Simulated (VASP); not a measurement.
# NbRu (P4/mmm) in VASP: further runs

The runs below take NbRu through single point, with PBEsol.

Everything below comes from runs of VASP 6.6.1. Logs are shortened: lines on timing, memory, paths and dates and some standing lists are left out, and cuts for length are marked.

## Step 1: The cell of the first run

The structure is tetragonal, space group P4/mmm (No. 123). The conventional cell has a = 3.343 Å, b = 3.343 Å, c = 3.184 Å, α = 90.00°, β = 90.00°, γ = 90.00°. Within 3.8 Å of Nb (site symmetry 4/mmm) lie 8 Ru at 2.85 Å and 6 Nb at 3.18 to 3.34 Å. Within 3.8 Å of Ru (site symmetry 4/mmm) lie 8 Nb at 2.85 Å and 6 Ru at 3.18 to 3.34 Å.

## Step 2: Single point, PBEsol (strain +0.050 along x and y, +0.000 along z)

Input file INCAR:

```
  PREC = Accurate
  ENCUT = 520
  EDIFF = 1E-6
  ISMEAR = 0
  SIGMA = 0.15
  LREAL = F
  LASPH = T
  NELM = 60
  ALGO = Fast
  ISIF = 2
  LWAVE = F
  LCHARG = F
  GGA = PS
  NBANDS = 20
```

Input file KPOINTS:

```
regular mesh
0
Gamma
  16 16 16
```

Input file POSCAR:

```
NbRu
1.0
    3.3432000000      0.0000000000      0.0000000000
    0.0000000000      3.3432000000      0.0000000000
    0.0000000000      0.0000000000      3.1840000000
Nb Ru
1 1
Direct
    0.0000000000      0.0000000000      0.0000000000
    0.5000000000      0.5000000000      0.5000000000
```

Potentials or basis: VASP PAW PBE potentials, release 64 (Nb_sv, Ru_pv).

Started as:

```
> cat potpaw_PBE.64/Nb_sv/POTCAR potpaw_PBE.64/Ru_pv/POTCAR > POTCAR
> mpirun -np 1 vasp_std > vasp.out
```

OUTCAR:

```text
PREC = Accurate
   ENCUT = 520
   EDIFF = 1E-6
   ISMEAR = 0
   LREAL = F
   LASPH = T
   NELM = 60
   ISIF = 2
   GGA = PS

 ion  position               nearest neighbor table
   1  0.000  0.000  0.000-   2 2.85   2 2.85   2 2.85   2 2.85   2 2.85   2 2.85   2 2.85   2 2.85

   2  0.500  0.500  0.500-   1 2.85   1 2.85   1 2.85   1 2.85   1 2.85   1 2.85   1 2.85   1 2.85

  LATTYP: Found a simple tetragonal cell.
 ALAT       =     3.3432000000
 C/A-ratio  =     0.9523809524

  Lattice vectors:

 A1 = (   3.3432000000,   0.0000000000,   0.0000000000)
 A2 = (   0.0000000000,   3.3432000000,   0.0000000000)
 A3 = (   0.0000000000,   0.0000000000,   3.1840000000)

Analysis of symmetry for initial positions (statically):
=====================================================================
 Subroutine PRICEL returns:
 Original cell was already a primitive cell.

 Routine SETGRP: Setting up the symmetry group for a
 simple tetragonal supercell.

 Subroutine GETGRP returns: Found 16 space group operations
 (whereof 16 operations were pure point group operations)
 out of a pool of 16 trial point group operations.

The static configuration has the point symmetry D_4h.

Analysis of symmetry for dynamics (positions and initial velocities):
=====================================================================
 Subroutine PRICEL returns:
 Original cell was already a primitive cell.

 Routine SETGRP: Setting up the symmetry group for a
 simple tetragonal supercell.

 Subroutine GETGRP returns: Found 16 space group operations
 (whereof 16 operations were pure point group operations)
 out of a pool of 16 trial point group operations.

The dynamic configuration has the point symmetry D_4h.

 Subroutine INISYM returns: Found 16 space group operations
 (whereof 16 operations are pure point group operations),
 and found     1 'primitive' translations

----------------------------------------------------------------------------------------

                                     Primitive cell

  volume of cell :      35.5875

  direct lattice vectors                    reciprocal lattice vectors
     3.343200000  0.000000000  0.000000000     0.299114621  0.000000000  0.000000000
     0.000000000  3.343200000  0.000000000     0.000000000  0.299114621  0.000000000
     0.000000000  0.000000000  3.184000000     0.000000000  0.000000000  0.314070352

  length of vectors
     3.343200000  3.343200000  3.184000000     0.299114621  0.299114621  0.314070352

  position of ions in fractional coordinates (direct lattice)
     0.000000000  0.000000000  0.000000000
     0.500000000  0.500000000  0.500000000

  ion indices of the primitive-cell ions
   primitive index   ion index
                 1           1
                 2           2

----------------------------------------------------------------------------------------

 KPOINTS: regular mesh

Automatic generation of k-mesh.
 Grid dimensions read from file:
 generate k-points for:   16   16   16

 Generating k-lattice:

  Cartesian coordinates                     Fractional coordinates (reciprocal lattice)
     0.018694664  0.000000000  0.000000000     0.062500000  0.000000000  0.000000000
     0.000000000  0.018694664  0.000000000     0.000000000  0.062500000  0.000000000
     0.000000000  0.000000000  0.019629397     0.000000000  0.000000000  0.062500000

  Length of vectors
     0.018694664  0.018694664  0.019629397

  Shift w.r.t. Gamma in fractional coordinates (k-lattice)
     0.000000000  0.000000000  0.000000000

 Subroutine IBZKPT returns following result:
 ===========================================

 Found    405 irreducible k-points:

 Following reciprocal coordinates:
            Coordinates               Weight
  0.000000  0.000000  0.000000      1.000000
  0.062500  0.000000  0.000000      4.000000
  0.125000  0.000000  0.000000      4.000000
  0.187500  0.000000  0.000000      4.000000
  0.250000  0.000000  0.000000      4.000000
  0.312500  0.000000  0.000000      4.000000
[... 16 lines left out ...]
  0.437500  0.125000  0.000000      8.000000
  0.500000  0.125000  0.000000      4.000000
 [... further k-points ...]
   k-points           NKPTS =    405   k-points in BZ     NKDIM =    405   number of bands    NBANDS=     20
   number of dos      NEDOS =    301   number of ions     NIONS =      2
   total plane-waves  NPLWV =  18816
   dimension x,y,z NGX =    28 NGY =   28 NGZ =   24
   dimension x,y,z NGXF=    56 NGYF=   56 NGZF=   48
   ions per type =               1   1
   NGX,Y,Z   is equivalent  to a cutoff of  13.92, 13.92, 12.53 a.u.
   NGXF,Y,Z  is equivalent  to a cutoff of  27.85, 27.85, 25.06 a.u.
 SYSTEM =  unknown system
   PREC   = accura    normal or accurate (medium, high low for compatibility)
   ISTART =      0    job   : 0-new  1-cont  2-samecut
   ICHARG =      2    charge: 1-file 2-atom 10-const
   ISPIN  =      1    spin polarized calculation?
   LNONCOLLINEAR =      F non collinear calculations
   LSORBIT =      F    spin-orbit coupling
   LASPH  =      T    aspherical Exc in radial PAW
   ENCUT  =  520.0 eV  38.22 Ry    6.18 a.u.   6.22  6.22  5.92*2*pi/ulx,y,z
   NELM   =     60;   NELMIN=  2; NELMDL= -5     # of ELM steps
   EDIFF  = 0.1E-05   stopping-criterion for ELM
   LREAL  =      F    real-space projection
   EDIFFG = 0.1E-04   stopping-criterion for IOM
   NSW    =      0    number of steps for IOM
   IBRION =     -1    ionic relax: 0-MD 1-quasi-New 2-CG
   NFREE  =      0    steps in history (QN), initial steepest desc. (CG)
   ISIF   =      2    stress and relaxation
   ISYM   =      2    0-nonsym 1-usesym 2-fastsym
   POTIM  = 0.5000    time-step for ionic-motion
   TEBEG  =    0.0;   TEEND  =   0.0 temperature during run
   PSTRESS=    0.0 pullay stress
   NELECT =      27.0000    total number of electrons
   NUPDOWN=      -1.0000    fix difference up-down
   EMIN   =  10.00;   EMAX   =-10.00  energy-range for DOS
   EFERMI =   0.00;   METHOD = LEGACY
   ISMEAR =     0;   SIGMA  =   0.15  broadening in eV -4-tet -1-fermi 0-gaus
   EFERMI_NEDOS =   21; number of points for ismear=-14 and -15
   IALGO  =     68    algorithm
   IMIX   =      4    mixing-type and parameters
     AMIX     =   0.40;   BMIX     =  1.00
     AMIX_MAG =   1.60;   BMIX_MAG =  1.00
  volume/ion in A,a.u.               =      17.79       120.08
  Fermi-wavevector in a.u.,A,eV,Ry     =   1.493127  2.821601 30.333224  2.229429
  Thomas-Fermi vector in A             =   2.605567
   LORBIT       =      0    0 simple, 1 ext, 2 COOP (PROOUT), +10 PAW based schemes
   GGA     = PS    functional components
   LHFCALC =     F    Hartree Fock is set to
   AEXX    =    0.0000 exact exchange contribution
   IVDW    =     0    specifies the selected vdW correction
   LEPSILON=     F    determine dielectric tensor
   LRPA    =     F    only Hartree local field effects (RPA)
 non-spin polarized calculation
 RMM-DIIS sequential band-by-band and
 Gauss-broadening in eV      SIGMA  =   0.15
  energy-cutoff  :      520.00
  volume of cell :       35.59
 maximum number of plane-waves:       976
 NGX is ok and might be reduce to    28
   NGX = 13   NGY = 13   NGZ = 11

 number of electron      27.0000000 magnetization

 Free energy of the ion-electron system (eV)
  ---------------------------------------------------
  ext. energy  EPLUGINS =         0.00000000
  ---------------------------------------------------
  free energy    TOTEN  =       -21.01892525 eV

  energy without entropy =      -20.97907240  energy(sigma->0) =      -20.99899882

 E-fermi :  10.6169     XC(G=0): -12.6922

 val. band max:       10.6148872146   @ k =   0.4375   0.3750   0.3125
 cond. band min:      10.6170967908   @ k =   0.2500   0.0000   0.4375
 fundamental gap:      0.0022095762
 Fermi energy:        10.6168558057

 k-point     1 :       0.0000    0.0000    0.0000
  band No.  band energies     occupation
      1     -44.9878      2.00000
      2     -32.1652      2.00000
      3     -32.1652      2.00000
      4     -32.1352      2.00000
      5     -20.9017      2.00000
      6     -20.9017      2.00000
[... 12 lines left out ...]
     19      17.9373      0.00000
     20      17.9424      0.00000

 k-point     2 :       0.0625    0.0000    0.0000
  band No.  band energies     occupation
      1     -44.9873      2.00000
      2     -32.1670      2.00000
      3     -32.1649      2.00000
      4     -32.1349      2.00000
      5     -20.9108      2.00000
      6     -20.9016      2.00000
[... 12 lines left out ...]
     19      17.6909      0.00000
     20      18.2269      0.00000

 k-point     3 :       0.1250    0.0000    0.0000
  band No.  band energies     occupation
      1     -44.9859      2.00000
      2     -32.1723      2.00000
      3     -32.1640      2.00000
      4     -32.1342      2.00000
      5     -20.9366      2.00000
      6     -20.9013      2.00000
[... 12 lines left out ...]
     19      17.0450      0.00000
     20      18.9677      0.00000

 k-point     4 :       0.1875    0.0000    0.0000
  band No.  band energies     occupation
      1     -44.9837      2.00000
      2     -32.1800      2.00000
      3     -32.1627      2.00000
      4     -32.1330      2.00000
      5     -20.9750      2.00000
      6     -20.9008      2.00000
[... 12 lines left out ...]
     19      16.2046      0.00000
     20      19.9679      0.00000

 k-point     5 :       0.2500    0.0000    0.0000
  band No.  band energies     occupation
      1     -44.9811      2.00000
      2     -32.1892      2.00000
      3     -32.1611      2.00000
      4     -32.1316      2.00000
      5     -21.0201      2.00000
      6     -20.9002      2.00000
[... 12 lines left out ...]
     19      15.3497      0.00000
     20      21.1125      0.00000

 k-point     6 :       0.3125    0.0000    0.0000
  band No.  band energies     occupation
      1     -44.9785      2.00000
      2     -32.1984      2.00000
      3     -32.1595      2.00000
      4     -32.1303      2.00000
      5     -21.0647      2.00000
      6     -20.8997      2.00000
[... 12 lines left out ...]
     19      14.6330      0.00000
     20      22.3404      0.00000

 k-point     7 :       0.3750    0.0000    0.0000
  band No.  band energies     occupation
      1     -44.9763      2.00000
      2     -32.2061      2.00000
      3     -32.1582      2.00000
      4     -32.1291      2.00000
      5     -21.1023      2.00000
      6     -20.8992      2.00000
[... 12 lines left out ...]
     19      14.1717      0.00000
     20      23.5920      0.00000
[... 277 lines left out ...]
 k-point    20 :       0.2500    0.1250    0.0000
  band No.  band energies     occupation
      1     -44.9788      2.00000
      2     -32.1895      2.00000
      3     -32.1690      2.00000
      4     -32.1307      2.00000
      5     -21.0168      2.00000
      6     -20.9306      2.00000
[... 12 lines left out ...]
     19      15.9657      0.00000
     20      19.9937      0.00000

 k-point    21 :       0.3125    0.1250    0.0000
  band No.  band energies     occupation
      1     -44.9761      2.00000
      2     -32.1990      2.00000
      3     -32.1680      2.00000
      4     -32.1294      2.00000
      5     -21.0597      2.00000
      6     -20.9290      2.00000
[... 12 lines left out ...]
     19      15.1062      0.00000
     20      20.9670      0.00000

 k-point    22 :       0.3750    0.1250    0.0000
  band No.  band energies     occupation
      1     -44.9739      2.00000
      2     -32.2070      2.00000
      3     -32.1672      2.00000
      4     -32.1283      2.00000
      5     -21.0959      2.00000
      6     -20.9276      2.00000
[... 12 lines left out ...]
     19      14.4448      0.00000
     20      21.8530      0.00000

 k-point    23 :       0.4375    0.1250    0.0000
  band No.  band energies     occupation
      1     -44.9723      2.00000
      2     -32.2123      2.00000
      3     -32.1666      2.00000
      4     -32.1276      2.00000
      5     -21.1199      2.00000
      6     -20.9266      2.00000
[... 12 lines left out ...]
     19      14.0626      0.00000
     20      22.5731      0.00000

 k-point    24 :       0.5000    0.1250    0.0000
  band No.  band energies     occupation
      1     -44.9718      2.00000
      2     -32.2142      2.00000
      3     -32.1664      2.00000
      4     -32.1273      2.00000
      5     -21.1284      2.00000
      6     -20.9263      2.00000
[... 12 lines left out ...]
     19      13.9461      0.00000
     20      23.1692      0.00000

 [... further k-points ...]

------------------------ aborting loop because EDIFF is reached ----------------------------------------

  FORCE on cell =-STRESS in cart. coord.  units (eV):
  Direction    XX          YY          ZZ          XY          YZ          ZX
  --------------------------------------------------------------------------------------
  -------------------------------------------------------------------------------------
  Total       -5.7369237     -5.7369237     -6.0829173      0.0000000      0.0000000      0.0000000
  in kB     -258.2806580   -258.2806580   -273.8575513      0.0000000      0.0000000      0.0000000
  external PRESSURE =    -263.4729558 kB  Pullay stress =       0.0000000 kB

 VOLUME and BASIS-vectors are now :
 -----------------------------------------------------------------------------
  energy-cutoff  :      520.00
  volume of cell :       35.59
      direct lattice vectors                 reciprocal lattice vectors
     3.343200000  0.000000000  0.000000000     0.299114621  0.000000000  0.000000000
     0.000000000  3.343200000  0.000000000     0.000000000  0.299114621  0.000000000
     0.000000000  0.000000000  3.184000000     0.000000000  0.000000000  0.314070352

 POSITION                                       TOTAL-FORCE (eV/Angst)
 -----------------------------------------------------------------------------------
      0.00000      0.00000      0.00000         0.000000      0.000000      0.000000
      1.67160      1.67160      1.59200         0.000000      0.000000      0.000000
 -----------------------------------------------------------------------------------
    total drift:                                0.000000      0.000000      0.000000

  FREE ENERGIE OF THE ION-ELECTRON SYSTEM (eV)
  ---------------------------------------------------
  free  energy   TOTEN  =       -21.0189252454 eV

  energy  without entropy=      -20.9790723959  energy(sigma->0) =      -20.99899882
```

It took 3.1 min on 1 thread of Intel Xeon 6975P-C (Granite Rapids), shared host; peak memory 0.38 GiB.

What came out:

```
Free energy            : -21.0189 eV
Pressure               : -26.3 GPa
Band gap on the k mesh : zero (an odd number of electrons rules out a gap without spin polarisation)
```

Caveat: the cell differs from its parent crystal (strain +0.050 along x and y, +0.000 along z); the cell stands under tension; the PAW data sets were made with another functional, which shifts forces and pressure a little.

## Step 3: Single point, PBEsol (strain +0.025 along x and y, +0.050 along z)

Input file INCAR:

```
SYSTEM = NbRu
ALGO = Fast
EDIFF = 1E-6
ENCUT = 520
GGA = PS
ISIF = 2
ISMEAR = 0
LASPH = .True.
LCHARG = .False.
LREAL = .False.
LWAVE = .False.
NBANDS = 20
NELM = 60
PREC = Accurate
SIGMA = 0.15
```

Input file KPOINTS:

```
k-points
0
Gamma
  16 16 16
  0 0 0
```

Input file POSCAR:

```
NbRu
1.0
    3.2636000000      0.0000000000      0.0000000000
    0.0000000000      3.2636000000      0.0000000000
    0.0000000000      0.0000000000      3.3432000000
Nb Ru
1 1
Direct
    0.0000000000      0.0000000000      0.0000000000
    0.5000000000      0.5000000000      0.5000000000
```

Potentials or basis: VASP PAW PBE potentials, release 64 (Nb_sv, Ru_pv).

Started as:

```
> cat potpaw_PBE.64/Nb_sv/POTCAR potpaw_PBE.64/Ru_pv/POTCAR > POTCAR
> mpirun -np 1 vasp_std > vasp.out
```

It took 2.4 min on 1 thread of Intel Xeon 6975P-C (Granite Rapids), shared host; peak memory 0.38 GiB.

Results (log left out):

```yaml
Free_energy: -21.0090 eV
Pressure: -26.4 GPa
Band_gap_on_the_k_mesh: zero (an odd number of electrons rules out a gap without spin polarisation)
```

Stress tensor (GPa, compression positive):
```
-27.43   0.00   0.00
  0.00 -27.43   0.00
  0.00   0.00 -24.42
```

Levels at points of the mesh, in eV from the Fermi level:
```csv
k point,band 11,band 12,band 13,band 14,band 15,band 16
"(0.00, 0.00, 0.00)",-2.01,-2.01,-1.83,0.61,0.89,2.92
"(0.50, 0.00, 0.00)",-1.98,-1.88,-1.87,-1.10,-0.32,-0.11
"(0.50, 0.50, 0.00)",-3.51,-0.17,0.22,0.96,0.96,1.39
"(0.00, 0.00, 0.50)",-1.98,-1.83,-1.83,-1.03,-0.05,-0.05
"(0.50, 0.00, 0.50)",-3.29,-0.31,0.03,0.79,0.82,1.07
"(0.50, 0.50, 0.50)",-2.59,-2.47,-2.47,-0.21,-0.11,2.83
```

Caveat: the cell differs from its parent crystal (strain +0.025 along x and y, +0.050 along z); the cell stands under tension; the PAW data sets were made with another functional, which shifts forces and pressure a little.

## Step 4: Single point, PBEsol (strain +0.050 along x and y, +0.025 along z)

Input file INCAR:

```
SYSTEM = NbRu
PREC = Accurate
ENCUT = 520
EDIFF = 1E-6
ISMEAR = 0
SIGMA = 0.15
LREAL = .FALSE.
LASPH = .TRUE.
NELM = 80
ALGO = Fast
ISIF = 2
LWAVE = .FALSE.
LCHARG = .FALSE.
GGA = PS
NBANDS = 20
```

Input file KPOINTS:

```
Automatic mesh
0
G
  16 16 16
  0 0 0
```

Input file POSCAR:

```
NbRu
1.0
    3.3432000000      0.0000000000      0.0000000000
    0.0000000000      3.3432000000      0.0000000000
    0.0000000000      0.0000000000      3.2636000000
Nb Ru
1 1
Direct
    0.0000000000      0.0000000000      0.0000000000
    0.5000000000      0.5000000000      0.5000000000
```

Started as:

```
> cat potpaw_PBE.64/Nb_sv/POTCAR potpaw_PBE.64/Ru_pv/POTCAR > POTCAR
> mpirun -np 1 vasp_std > vasp.out
```

Wall time 3.1 min (1 thread of Intel Xeon 6975P-C (Granite Rapids), shared host); peak memory 0.39 GiB.

Results (log left out):

* Free energy: -20.8573 eV
* Pressure: -29.3 GPa
* Band gap on the k mesh: zero (an odd number of electrons rules out a gap without spin polarisation)

Stress tensor (GPa, compression positive):
```
-28.64   0.00   0.00
  0.00 -28.64   0.00
  0.00   0.00 -30.68
```

Levels at points of the mesh, in eV from the Fermi level:
```
           k point  band 11  band 12  band 13  band 14  band 15  band 16
(0.00, 0.00, 0.00)    -2.00    -1.82    -1.82     0.60     0.86     2.84
(0.50, 0.00, 0.00)    -1.87    -1.85    -1.74    -1.01    -0.20     0.01
(0.50, 0.50, 0.00)    -3.11    -0.28    -0.11     0.73     0.73     0.95
(0.00, 0.00, 0.50)    -1.89    -1.89    -1.76    -1.08    -0.26    -0.26
(0.50, 0.00, 0.50)    -3.32    -0.23     0.17     0.87     0.90     1.24
(0.50, 0.50, 0.50)    -2.47    -2.47    -2.35    -0.21    -0.11     2.73
```

Caveat: the cell differs from its parent crystal (strain +0.050 along x and y, +0.025 along z); the cell stands under tension; the PAW data sets were made with another functional, which shifts forces and pressure a little.

## Step 5: The runs side by side

| cell | gap on the mesh (eV) | pressure (GPa) |
| --- | --- | --- |
| a = 3.343, b = 3.343, c = 3.184 Å, 2 atoms | none | -26.3 |
| a = 3.264, b = 3.264, c = 3.343 Å, 2 atoms | none | -26.4 |
| a = 3.343, b = 3.343, c = 3.264 Å, 2 atoms | none | -29.3 |

Alike in all rows: task single point; level PBEsol; potentials or basis VASP PAW PBE potentials, release 64 (Nb_sv, Ru_pv); no spin polarisation; k mesh 16 × 16 × 16; cutoff (eV) 520; smearing gaussian 0.15 eV.

Caveats: the cell stands under tension; the PAW data sets were made with another functional, which shifts forces and pressure a little.

Total energies depend on the potentials used, so only differences within one code and one set of settings carry meaning.
